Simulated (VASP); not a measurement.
# InP: convergence, relaxation of the atoms

InP, P1 (no. 1), 8 atoms in the cell. AM05, relaxation of the atoms; PAW potentials In_d, P (PBE set). VASP 6.6.1.

Wanted: energy within 1 meV/atom; two shortest distances of each atom within 0.01 Å.

POSCAR:
```
InP
1.0
    5.8610000000      0.0000000000      0.0000000000
    0.0000000000      5.8610000000      0.0000000000
    0.0000000000      0.0000000000      5.8610000000
In P
4 4
Direct
    0.0076250000      0.0049100000      0.0010570000
    0.4881350000      0.5059000000      0.0024270000
    0.4971920000      0.0020670000      0.5014600000
    0.0070170000      0.4955330000      0.5036130000
    0.7448340000      0.7432720000      0.7414520000
    0.2606190000      0.2456670000      0.7436940000
    0.2442970000      0.7421570000      0.2472470000
    0.7502820000      0.2604940000      0.2590510000
```

The series start from Force threshold EDIFFG (eV/Å): -0.02; Electronic threshold EDIFF (eV): 1e-6; Relaxation method: conjugate gradient, POTIM 0.5; Mixing and least electronic steps: default. Each series keeps the choices made before it, and each single choice may use up half of a tolerance.

## Force threshold EDIFFG (eV/Å)

| Force threshold EDIFFG (eV/Å) | Energy less reference (meV/atom) | Two shortest distances of each atom, largest deviation (Å) | SCF iterations | Time (s) |
|---|---|---|---|---|
| -0.1 | 0.5 | 0.005 | 43 | 38 |
| -0.05 | 0.4 | 0.004 | 47 | 42 |
| -0.02 | 0.0 | 0.000 | 84 | 77 |
| -0.01 | 0.0 | 0.000 | 84 | 78 |
| -0.003 (reference) | 0.0 | 0.000 | 97 | 93 |

Chosen: -0.05, the loosest value from which every tighter one stays within half of the tolerance.

## Electronic threshold EDIFF (eV)

| Electronic threshold EDIFF (eV) | Energy less reference (meV/atom) | Two shortest distances of each atom, largest deviation (Å) | SCF iterations | Time (s) |
|---|---|---|---|---|
| 0.001 | 0.0 | 0.004 | 37 | 41 |
| 0.0001 | 0.0 | 0.001 | 32 | 32 |
| 1e-5 | 0.0 | 0.000 | 41 | 42 |
| 1e-6 | 0.0 | 0.000 | 47 | 42 |
| 1e-7 (reference) | 0.0 | 0.000 | 58 | 53 |

Chosen: 0.001.

## Relaxation method

| Relaxation method | Energy less reference (meV/atom) | Two shortest distances of each atom, largest deviation (Å) | SCF iterations | Time (s) |
|---|---|---|---|---|
| conjugate gradient, POTIM 0.5 | 0.0 | 0.000 | 37 | 41 |
| conjugate gradient, POTIM 0.2 | 0.0 | 0.002 | 40 | 44 |
| conjugate gradient, POTIM 1.0 | -0.2 | 0.003 | 74 | 86 |
| quasi-Newton, POTIM 0.5 | 0.0 | 0.001 | 23 | 24 |
| quasi-Newton, POTIM 0.3, 10 steps kept | 0.0 | 0.002 | 31 | 34 |
| quasi-Newton, POTIM 0.5, at least 5 electronic steps | 0.0 | 0.001 | 25 | 23 |
| damped dynamics, POTIM 0.2, SMASS 0.4 | -0.3 | 0.001 | 43 | 46 |
| damped dynamics, POTIM 0.4, SMASS 0.8 | -0.2 | 0.001 | 32 | 33 |
| velocity quench, POTIM 0.1 | -0.1 | 0.003 | 33 | 36 |

Chosen: quasi-Newton, POTIM 0.5, which stays within half of the tolerance.

## Mixing and least electronic steps

| Mixing and least electronic steps | Energy less reference (meV/atom) | Two shortest distances of each atom, largest deviation (Å) | SCF iterations | Time (s) |
|---|---|---|---|---|
| default | 0.0 | 0.000 | 23 | 24 |
| MAXMIX 40 | -0.1 | 0.001 | 32 | 36 |
| NELMIN 4 | 0.0 | 0.001 | 31 | 28 |
| NELMIN 4, MAXMIX 40 | -0.1 | 0.002 | 34 | 31 |
| ALGO Fast | 0.0 | 0.003 | 27 | 26 |

Chosen: default; no other choice that stays within half of the tolerance saves 30 % of the time.

## All choices together

| Input | Energy less reference (meV/atom) | Two shortest distances of each atom, largest deviation (Å) | Time (s) |
|---|---|---|---|
| program defaults (naive) | 0.5 | 0.005 | 26 |
| chosen settings | 0.4 | 0.007 | 24 |
| reference settings throughout | 0.0 | 0.000 | 96 |

The tolerance is met.

## The input

INCAR:
```
PREC     = Normal         # precision mode
ENCUT    = 300            # plane-wave cutoff, eV
EDIFF    = 0.001          # SCF threshold, eV
ISMEAR   = 0              # smearing method
SIGMA    = 0.05           # smearing width, eV
LREAL    = False          # projectors in reciprocal space
LASPH    = True           # aspherical terms in the spheres
NELM     = 100            # most SCF steps
ALGO     = Normal         # electronic algorithm
LWAVE    = False          # write WAVECAR
LCHARG   = False          # write CHGCAR
GGA      = AM             # functional
IBRION   = 1              # ionic algorithm
NSW      = 150            # ionic steps
ISIF     = 2              # what is computed and relaxed
EDIFFG   = -0.05          # ionic threshold
POTIM    = 0.5            # step
KPAR     = 4             
```

KPOINTS:
```
k-points
0
Gamma
  3 3 3
```

Commands:
```
cat potpaw_PBE.64/In_d/POTCAR potpaw_PBE.64/P/POTCAR > POTCAR
mpirun -np 4 vasp_std > vasp.out
```

The naive input happens to agree within the tolerance here, in 26 s.

The chosen input took VASP 6.6.1 24 s on 4 cores (AMD EPYC 9R45 (Zen 5)), a shared host.

## An input that fails: ionic step far too long

VASP's message: WARNING: Sub-Space-Matrix is not he.

Changed tags against the starting input:
```
- NELM = 100
- IBRION = 2
- NSW = 150
- POTIM = 0.5
+ NELM = 60
+ IBRION = 3
+ NSW = 30
+ POTIM = 5.0
+ SMASS = 0.4
```
